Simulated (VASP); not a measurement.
Set up this calculation in VASP 6.6.1, as the native input.

| Property | Result |
| --- | --- |
| Task | single point |
| Functional | PBE |
| Potentials or basis | VASP PAW PBE potentials, release 64 (La, Te) |
| Cutoff | 520 eV |
| k mesh | 12 × 12 × 12 |
| Occupations | gaussian, width 0.05 eV |
| Spin | no spin polarisation |
| Dipole correction | no |
| Further INCAR settings | ALGO = Fast; EDIFF = 1e-06; NBANDS = 16 |

The structure of LaTe lies in POSCAR:

```
LaTe
1.0
    0.0000000000      3.0600487504      3.0600487504
    3.0600487504      0.0000000000      3.0600487504
    3.0600487504      3.0600487504      0.0000000000
La Te
1 1
Direct
    0.0000000000      0.0000000000      0.0000000000
    0.5000000000      0.5000000000      0.5000000000
```

One way to write it, as run:

INCAR

```
PREC = Accurate
ENCUT = 520
EDIFF = 1E-6
ISMEAR = 0
SIGMA = 0.05
LREAL = False
LASPH = True
NELM = 60
ALGO = Fast
ISIF = 2
LWAVE = False
LCHARG = True
GGA = PE
LELF = True
LVHAR = True
NBANDS = 16
```

KPOINTS

```
regular mesh
0
Gamma
  12 12 12
```

Potentials or basis: VASP PAW PBE potentials, release 64 (La, Te).

Launch:

```bash
$ cat potpaw_PBE.64/La/POTCAR potpaw_PBE.64/Te/POTCAR > POTCAR
$ mpirun -np 1 vasp_std > vasp.out
```

Results of the run:

```yaml
Pressure: 14.0 GPa
Band_gap_on_the_k_mesh: none (metal or under the smearing width)
```

Run time: 2.2 min on 1 thread of Intel(R) Xeon(R) Platinum 8259CL CPU @ 2.50GHz (Skylake/Cascade Lake), with other jobs on the host, peak memory 0.24 GiB.
